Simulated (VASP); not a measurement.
# BaNi2As2: how numerical settings change the zone-centre modes, part 2 of 3

How far do the zone-centre frequencies of BaNi2As2 depend on the numerical settings? The starting structure is a computed structure from the Materials Project.

VASP 6.6.1.

### Step 2. Reference modes (continued)

Level of this step: LDA, spin-polarised from a ferromagnetic start; plane waves and PAW (Ba_sv, As, Ni) (VASP).

Parts of OUTCAR (step 2):

```text
ion  position               nearest neighbor table
   1  0.000  0.000  0.000-   2 3.36   3 3.36   3 3.36   2 3.36   2 3.36   3 3.36   3 3.36   2 3.36
                             4 3.53   5 3.53   5 3.53   4 3.53   5 3.53   4 3.53   5 3.53   4 3.53
   2  0.653  0.347  0.693-   4 2.31   5 2.31   4 2.31   5 2.31   1 3.36   1 3.36   1 3.36   1 3.36

  LATTYP: Found a body centered tetragonal cell.
 ALAT       =     4.0363989350
 C/A-ratio  =     2.8746990535

 Subroutine GETGRP returns: Found 16 space group operations
 (whereof 16 operations were pure point group operations)

The static configuration has the point symmetry D_4h.

 Found    102 irreducible k-points:

   k-points           NKPTS =    102   k-points in BZ     NKDIM =    102   number of bands    NBANDS=     30

   dimension x,y,z NGX =    28 NGY =   28 NGZ =   48
   dimension x,y,z NGXF=    56 NGYF=   56 NGZF=   96

   ENCUT  =  450.0 eV  33.07 Ry    5.75 a.u.   6.98  6.98 11.18*2*pi/ulx,y,z

   NELECT =      40.0000    total number of electrons

 k-points in reciprocal lattice and weights: Automatic mesh
   0.00000000  0.00000000  0.00000000       0.001
   0.10000000  0.00000000  0.00000000       0.008
   0.20000000  0.00000000  0.00000000       0.008
   0.30000000  0.00000000 -0.00000000       0.008
   0.40000000  0.00000000  0.00000000       0.008
   0.50000000  0.00000000  0.00000000       0.004
   0.10000000  0.10000000  0.00000000       0.004
   0.20000000  0.10000000  0.00000000       0.016
   0.30000000  0.10000000 -0.00000000       0.016
[...]
-0.10000000  0.10000000  0.40000000       0.004
   0.00000000  0.00000000  0.50000000       0.001

 average (electrostatic) potential at core
       1 -32.8802       2 -51.9567       3 -51.9561       4 -85.3170       5 -85.3170

 E-fermi :   5.9798

 spin component 1
 k-point     1 :       0.0000    0.0000    0.0000
  band No.  band energies     occupation
    ...
     15       4.3438      1.00000
     16       4.3971      1.00000
     17       4.6356      1.00000
     18       4.6383      1.00000
     19       4.9862      1.00000
     20       6.2638     -0.01113
     21       7.7840     -0.00000
     22       7.7848     -0.00000
     23       8.8257     -0.00000
     24       9.0203      0.00000
    ...

 k-point     2 :       0.1000    0.0000    0.0000
  band No.  band energies     occupation
    ...
     15       4.3024      1.00000
     16       4.4167      1.00000
     17       4.5406      1.00000
     18       4.5457      1.00000
     19       5.1237      1.00000
     20       6.2091     -0.02636
     21       7.6098     -0.00000
     22       7.6265     -0.00000
     23       8.5887     -0.00000
     24       9.3834      0.00000
    ...

 k-point     3 :       0.2000    0.0000    0.0000
  band No.  band energies     occupation
    ...
     16       4.3431      1.00000
     17       4.3786      1.00000
     18       4.4977      1.00000
     19       5.4229      1.00000
     20       5.9295      0.76700
     21       7.2443     -0.00000
     22       7.8009     -0.00000
     23       8.2472     -0.00000
     24       9.5846      0.00000
     25      10.3099      0.00000
    ...

 k-point     4 :       0.3000    0.0000   -0.0000
  band No.  band energies     occupation
    ...
     16       4.1866      1.00000
     17       4.2288      1.00000
     18       4.5348      1.00000
     19       5.7193      1.01697
     20       5.7971      1.03545
     21       6.9266     -0.00000
     22       7.5944     -0.00000
     23       8.5652     -0.00000
     24       9.2570      0.00000
     25      10.0177      0.00000
    ...

 k-point     5 :       0.4000    0.0000    0.0000
  band No.  band energies     occupation
    ...
     15       3.9096      1.00000
     16       3.9745      1.00000
     17       4.2110      1.00000
     18       4.4587      1.00000
     19       5.8961      0.90031
     20       6.0842      0.04164
     21       6.8453     -0.00000
     22       7.0729     -0.00000
     23       8.5108     -0.00000
     24       9.0344      0.00000
    ...

 k-point     6 :       0.5000    0.0000    0.0000
  band No.  band energies     occupation
    ...
     14       3.7795      1.00000
     15       3.7826      1.00000
     16       3.8688      1.00000
     17       4.2451      1.00000
     18       4.3701      1.00000
     19       6.1472     -0.03335
     20       6.3510     -0.00130
     21       6.5058     -0.00000
     22       6.9282     -0.00000
     23       8.3130     -0.00000
    ...

  Total       -0.0835418      0.0933612     -0.0061688      0.0000000     -0.0000000      0.0000000
  in kB       -1.4160213      1.5824586     -0.1045604      0.0000000     -0.0000000      0.0000000
  external PRESSURE =       0.0206256 kB  Pullay stress =       0.0000000 kB

  energy-cutoff  :      450.00
  volume of cell :       94.52
      direct lattice vectors                 reciprocal lattice vectors
     0.000000000 -4.036398935  0.000000000     0.000000000 -0.247745581  0.086181397
    -4.036398935  0.000000000  0.000000000    -0.247745581  0.000000000 -0.086181397
     2.018199468 -2.018199468 -5.801716099     0.000000000  0.000000000 -0.172362795

 POSITION                                       TOTAL-FORCE (eV/Angst)
 -----------------------------------------------------------------------------------
      0.00000      0.00000      0.00000         0.000000     -0.000000     -0.019275
     -0.00000     -4.03640     -4.02238         0.000000     -0.000000     -0.045434
     -2.01820     -2.01820     -1.77934         0.000000     -0.000000     -0.042679
      0.00000     -2.01820     -2.91586        -0.000000      0.000000      0.103309
     -2.01820     -4.03640     -2.90086        -0.000000      0.000000      0.004079
 -----------------------------------------------------------------------------------
    total drift:                                0.000022     -0.000019      0.000207

  FREE ENERGIE OF THE ION-ELECTRON SYSTEM (eV)
  ---------------------------------------------------
  free  energy   TOTEN  =       -29.7445095713 eV

  energy  without entropy=      -29.7439423985  energy(sigma->0) =      -29.74432051

 Eigenvectors and eigenvalues of the dynamical matrix
 ----------------------------------------------------

   1 f  =    7.707242 THz    48.426031 2PiTHz  257.085925 cm-1    31.874578 meV
             X         Y         Z           dx          dy          dz
      0.000000  0.000000  0.000000     0.001516   -0.058077    0.000000
     -0.000000 -4.036399 -4.022379    -0.012759    0.488944    0.000000
     -2.018199 -2.018199 -1.779337    -0.012759    0.488944    0.000000
[...]
0.000000  0.000000  0.000000     0.000000   -0.000000   -0.000000
     -0.000000 -4.036399 -4.022379    -0.070579   -0.521302   -0.000000
     -2.018199 -2.018199 -1.779337     0.070579    0.521302    0.000000
      0.000000 -2.018199 -2.900858    -0.063394    0.468235    0.000000
     -2.018199 -4.036399 -2.900858     0.063394   -0.468235   -0.000000

   4 f  =    7.610635 THz    47.819030 2PiTHz  253.863457 cm-1    31.475043 meV
             X         Y         Z           dx          dy          dz
      0.000000  0.000000  0.000000     0.000000    0.000000    0.000000
     -0.000000 -4.036399 -4.022379     0.521302   -0.070579   -0.000000
     -2.018199 -2.018199 -1.779337    -0.521302    0.070579    0.000000
      0.000000 -2.018199 -2.900858     0.468235    0.063394   -0.000000
     -2.018199 -4.036399 -2.900858    -0.468235   -0.063394    0.000000

   5 f  =    6.928338 THz    43.532033 2PiTHz  231.104486 cm-1    28.653291 meV
             X         Y         Z           dx          dy          dz
      0.000000  0.000000  0.000000    -0.000000    0.000000    0.046189
     -0.000000 -4.036399 -4.022379     0.000000   -0.000000    0.450126
     -2.018199 -2.018199 -1.779337     0.000000   -0.000000    0.450126
      0.000000 -2.018199 -2.900858    -0.000000    0.000000   -0.544353
     -2.018199 -4.036399 -2.900858    -0.000000    0.000000   -0.544353

   6 f  =    5.680457 THz    35.691365 2PiTHz  189.479653 cm-1    23.492472 meV
             X         Y         Z           dx          dy          dz
      0.000000  0.000000  0.000000     0.000000   -0.000000    0.000000
     -0.000000 -4.036399 -4.022379     0.000000   -0.000000    0.707107
     -2.018199 -2.018199 -1.779337    -0.000000    0.000000   -0.707107
      0.000000 -2.018199 -2.900858     0.000000    0.000000   -0.000000
     -2.018199 -4.036399 -2.900858    -0.000000   -0.000000    0.000000

   7 f  =    5.249673 THz    32.984669 2PiTHz  175.110248 cm-1    21.710894 meV
             X         Y         Z           dx          dy          dz
      0.000000  0.000000  0.000000    -0.000000   -0.000000   -0.000000
     -0.000000 -4.036399 -4.022379    -0.000000   -0.000000   -0.000000
     -2.018199 -2.018199 -1.779337     0.000000    0.000000   -0.000000
      0.000000 -2.018199 -2.900858     0.000000   -0.000000   -0.707107
     -2.018199 -4.036399 -2.900858    -0.000000    0.000000    0.707107

   8 f  =    3.408370 THz    21.415419 2PiTHz  113.690981 cm-1    14.095879 meV
             X         Y         Z           dx          dy          dz
      0.000000  0.000000  0.000000     0.000000   -0.000000   -0.811227
     -0.000000 -4.036399 -4.022379    -0.000000    0.000000    0.334886
     -2.018199 -2.018199 -1.779337    -0.000000    0.000000    0.334886
      0.000000 -2.018199 -2.900858    -0.000000    0.000000    0.242501
     -2.018199 -4.036399 -2.900858    -0.000000    0.000000    0.242501

   9 f  =    3.033252 THz    19.058484 2PiTHz  101.178392 cm-1    12.544516 meV
             X         Y         Z           dx          dy          dz
      0.000000  0.000000  0.000000    -0.592040    0.552591   -0.000000
     -0.000000 -4.036399 -4.022379     0.201068   -0.187670    0.000000
     -2.018199 -2.018199 -1.779337     0.201068   -0.187670    0.000000
      0.000000 -2.018199 -2.900858     0.226997   -0.211872    0.000000
     -2.018199 -4.036399 -2.900858     0.226997   -0.211872    0.000000

  10 f  =    3.033252 THz    19.058484 2PiTHz  101.178392 cm-1    12.544516 meV
             X         Y         Z           dx          dy          dz
      0.000000  0.000000  0.000000    -0.552591   -0.592040    0.000000
     -0.000000 -4.036399 -4.022379     0.187670    0.201068   -0.000000
     -2.018199 -2.018199 -1.779337     0.187670    0.201068   -0.000000
      0.000000 -2.018199 -2.900858     0.211872    0.226997   -0.000000
     -2.018199 -4.036399 -2.900858     0.211872    0.226997   -0.000000

  11 f  =    0.625508 THz     3.930184 2PiTHz   20.864707 cm-1     2.586893 meV
             X         Y         Z           dx          dy          dz
      0.000000  0.000000  0.000000     0.000000    0.000000    0.000000
     -0.000000 -4.036399 -4.022379    -0.332204   -0.336011    0.000000
     -2.018199 -2.018199 -1.779337     0.332204    0.336011   -0.000000
      0.000000 -2.018199 -2.900858     0.369854   -0.374093    0.000000
     -2.018199 -4.036399 -2.900858    -0.369854    0.374093   -0.000000

  12 f  =    0.625508 THz     3.930184 2PiTHz   20.864707 cm-1     2.586893 meV
             X         Y         Z           dx          dy          dz
      0.000000  0.000000  0.000000     0.000000   -0.000000    0.000000
     -0.000000 -4.036399 -4.022379    -0.336011    0.332204   -0.000000
     -2.018199 -2.018199 -1.779337     0.336011   -0.332204    0.000000
      0.000000 -2.018199 -2.900858     0.374093    0.369854    0.000000
     -2.018199 -4.036399 -2.900858    -0.374093   -0.369854   -0.000000

  13 f/i=    0.002608 THz     0.016383 2PiTHz    0.086977 cm-1     0.010784 meV
             X         Y         Z           dx          dy          dz
      0.000000  0.000000  0.000000     0.000000   -0.000000   -0.582904
     -0.000000 -4.036399 -4.022379     0.000000   -0.000000   -0.430393
     -2.018199 -2.018199 -1.779337     0.000000   -0.000000   -0.430393
      0.000000 -2.018199 -2.900858     0.000000   -0.000000   -0.380623
     -2.018199 -4.036399 -2.900858     0.000000   -0.000000   -0.380623

  14 f/i=    0.006426 THz     0.040376 2PiTHz    0.214350 cm-1     0.026576 meV
             X         Y         Z           dx          dy          dz
      0.000000  0.000000  0.000000    -0.148403   -0.564565    0.000000
     -0.000000 -4.036399 -4.022379    -0.109383   -0.416122    0.000000
     -2.018199 -2.018199 -1.779337    -0.109383   -0.416122    0.000000
      0.000000 -2.018199 -2.900858    -0.096640   -0.367641    0.000000
     -2.018199 -4.036399 -2.900858    -0.096640   -0.367641    0.000000

  15 f/i=    0.006426 THz     0.040376 2PiTHz    0.214350 cm-1     0.026576 meV
             X         Y         Z           dx          dy          dz
      0.000000  0.000000  0.000000     0.564565   -0.148403    0.000000
     -0.000000 -4.036399 -4.022379     0.416122   -0.109383    0.000000
     -2.018199 -2.018199 -1.779337     0.416122   -0.109383    0.000000
      0.000000 -2.018199 -2.900858     0.367641   -0.096640    0.000000
     -2.018199 -4.036399 -2.900858     0.367641   -0.096640    0.000000

 ELASTIC MODULI CONTR FROM IONIC RELAXATION (kBar)
 Direction    XX          YY          ZZ          XY          YZ          ZX
 --------------------------------------------------------------------------------
 XX        -491.3292   -135.3824   -203.4497      0.0000     -0.0000      0.0000
 YY        -135.3824   -491.3292   -203.4497      0.0000     -0.0000      0.0000
 ZZ        -203.4497   -203.4497   -132.0920      0.0000     -0.0000      0.0000
 XY           0.0000      0.0000      0.0000     -0.0000      0.0000     -0.0000
 YZ          -0.0000     -0.0000     -0.0000      0.0000   -696.2098      0.0000
 ZX           0.0000      0.0000      0.0000     -0.0000      0.0000   -696.2102
 --------------------------------------------------------------------------------

 total charge
# of ion       s       p       d       tot
------------------------------------------
    1        2.010   5.586   0.400   7.997
    2        1.224   1.563   0.074   2.861
    3        1.224   1.563   0.074   2.861
    4        0.473   0.512   8.478   9.462
    5        0.473   0.512   8.478   9.462
--------------------------------------------------
tot          5.406   9.735  17.503  32.643

 magnetization (x)
# of ion       s       p       d       tot
------------------------------------------
    1        0.000  -0.000  -0.000   0.000
    2       -0.000  -0.000   0.000  -0.000
    3       -0.000  -0.000   0.000  -0.000
    4       -0.000  -0.000  -0.000  -0.000
    5       -0.000  -0.000  -0.000  -0.000
--------------------------------------------------
tot          0.000  -0.000  -0.000  -0.000

[... 1 further part left out ...]
```

The last energy, forces, stress and levels in OUTCAR belong to the last displaced cell, not to the cell of POSCAR.

Reference: the zone-centre modes are Eu (2) 257.1, Eg (2) 253.9, A2u (2) 231.1, A1g 189.5, B1g 175.1, A2u (1) 113.7, Eu (1) 101.2, Eg (1) 20.9 cm⁻¹.

### Step 3. Modes with a 5×5×5 mesh

Against step 2 the input has a 5×5×5 mesh.

The input, INCAR:

```
SYSTEM = BaNi2As2
PREC = Accurate
ENCUT = 450
EDIFF = 1E-08
NELM = 100
ISMEAR = 1
SIGMA = 0.15
LREAL = .FALSE.
ALGO = Normal
GGA = CA
NBANDS = 30
ISPIN = 2
MAGMOM = 0 0 0 1 1
LASPH = .TRUE.
LMAXMIX = 4
LORBIT = 11
LWAVE = .FALSE.
LCHARG = .FALSE.
KPAR = 8
IBRION = 6
NFREE = 2
POTIM = 0.015
NSW = 1
ISIF = 2
```

The input, POSCAR:

```
BaNi2As2
1.0
    0.0000000000     -4.0363989350      0.0000000000
   -4.0363989350      0.0000000000      0.0000000000
    2.0181994676     -2.0181994676     -5.8017160990
Ba As Ni
1 2 2
Direct
    0.0000000000      0.0000000000      0.0000000000
    0.6533457572      0.3466542428      0.6933084854
    0.3466542428      0.6533457572      0.3066915146
    0.2500000000      0.2500000000      0.5000000000
    0.7500000000      0.7500000000      0.5000000000
```

The input, KPOINTS:

```
Automatic mesh
0
Gamma
5 5 5
0 0 0
```

Potentials, in the order of the species: Ba_sv, As and Ni (LDA family, release 64).

Command:

```bash
$ mpirun -np 8 vasp_std
```

Output:

```text
[banner, memory and clock lines left out]
running    8 mpi-ranks, on    1 nodes
[...]
[... a notice as in an earlier step ...]

 LDA part: xc-table for (Slater(with rela. corr.)+CA(PZ))
 , standard interpolation
 POSCAR, INCAR and KPOINTS ok, starting setup
[...]
entering main loop
       N       E                     dE             d eps       ncg     rms          rms(c)
DAV:   1     0.269428354643E+03    0.26943E+03   -0.15896E+04  2160   0.125E+03
DAV:   2    -0.889361954426E+01   -0.27832E+03   -0.26398E+03  2208   0.293E+02
DAV:   3    -0.319746945721E+02   -0.23081E+02   -0.22435E+02  2594   0.981E+01
DAV:   4    -0.327566784537E+02   -0.78198E+00   -0.77675E+00  2926   0.162E+01
[...]
DAV:  17    -0.297186979609E+02    0.34537E-07   -0.14860E-07  3388   0.416E-03    0.270E-03
DAV:  18    -0.297186979537E+02    0.71764E-08   -0.10708E-07  2742   0.390E-03    0.865E-04
DAV:  19    -0.297186979595E+02   -0.58308E-08   -0.35702E-08  2160   0.113E-03
   1 F= -.29718698E+02 E0= -.29715270E+02  d E =-.102840E-01  mag=    -0.0000
[... from here on, the cycles between the ionic steps are left out ...]
   2 F= -.29718315E+02 E0= -.29714887E+02  d E =-.102834E-01  mag=    -0.0000
   3 F= -.29718315E+02 E0= -.29714887E+02  d E =-.102835E-01  mag=     0.0000
   4 F= -.29718208E+02 E0= -.29714778E+02  d E =-.102917E-01  mag=    -0.0000
   5 F= -.29718208E+02 E0= -.29714778E+02  d E =-.102917E-01  mag=     0.0000
   6 F= -.29717588E+02 E0= -.29714164E+02  d E =-.102724E-01  mag=     0.0000
   7 F= -.29717587E+02 E0= -.29714163E+02  d E =-.102725E-01  mag=    -0.0000
   8 F= -.29717733E+02 E0= -.29714259E+02  d E =-.104205E-01  mag=    -0.0000
   9 F= -.29717749E+02 E0= -.29714411E+02  d E =-.100153E-01  mag=    -0.0000
  10 F= -.29717912E+02 E0= -.29714495E+02  d E =-.102516E-01  mag=    -0.0000
  11 F= -.29717914E+02 E0= -.29714497E+02  d E =-.102515E-01  mag=     0.0000
  12 F= -.29717891E+02 E0= -.29714475E+02  d E =-.102496E-01  mag=     0.0000
  13 F= -.29717891E+02 E0= -.29714475E+02  d E =-.102493E-01  mag=    -0.0000
 Finite differences progress:
  Degree of freedom:   6/  6
  Displacement:        2/  2
  Total:              12/ 12
```

Run time: 2.4 min. Hardware: 8 MPI ranks of Intel Xeon Platinum 8488C (Sapphire Rapids), shared host; peak memory 3.5 GiB.

OUTCAR, selected parts (step 3):

```text
  Total       -0.1166013      0.0708819      0.2001053      0.0000000      0.0000000     -0.0000000
  in kB       -1.9763745      1.2014375      3.3917561      0.0000000      0.0000000     -0.0000000
  external PRESSURE =       0.8722730 kB  Pullay stress =       0.0000000 kB

 POSITION                                       TOTAL-FORCE (eV/Angst)
 -----------------------------------------------------------------------------------
      0.00000      0.00000      0.00000         0.000000     -0.000000     -0.017870
     -0.00000     -4.03640     -4.02238         0.000000     -0.000000     -0.047381
     -2.01820     -2.01820     -1.77934         0.000000     -0.000000     -0.045499
      0.00000     -2.01820     -2.91586        -0.000000      0.000000      0.107484
     -2.01820     -4.03640     -2.90086        -0.000000      0.000000      0.003266
 -----------------------------------------------------------------------------------
    total drift:                                0.000022     -0.000019      0.000128

  FREE ENERGIE OF THE ION-ELECTRON SYSTEM (eV)
  ---------------------------------------------------
  free  energy   TOTEN  =       -29.7178913180 eV

  energy  without entropy=      -29.7076420562  energy(sigma->0) =      -29.71447490

 magnetization (x)
# of ion       s       p       d       tot
------------------------------------------
    1        0.000  -0.000  -0.000  -0.000
    2        0.000  -0.000  -0.000  -0.000
    3        0.000  -0.000  -0.000  -0.000
    4        0.000   0.000  -0.000  -0.000
    5        0.000   0.000  -0.000  -0.000
--------------------------------------------------
tot          0.000  -0.000  -0.000  -0.000

[... 1 part as in an earlier step ...]

[... 2 further parts left out ...]
[key lines of the parts left out:]
E-fermi :   5.9986
```

The last energy, forces and stress in OUTCAR belong to the last displaced cell, not to that of POSCAR.

With a 5×5×5 mesh the modes are at the top Eu (2) 257.8, Eg (2) 254.4 cm⁻¹, at the bottom Eu (1) 99.9, Eg (1) 39.3 cm⁻¹, with 4 more of the listed ones between; the largest shift is +18.4 cm⁻¹, in Eg (1), from the reference.

(Part 2 of 3 ends here.)

[Lines on the potential files, build, host, timing and source positions are cut from VASP's logs without a mark.]

[Logs are printed without paths, hosts, clocks, repeated set-up lines and the standing remarks that a program may print on its own settings, such as how far it seeks lower states.]

[Hosts, paths, dates, database ids (printed as entryN), source tags and the programs' standing remarks are cut or masked in the printed files.]
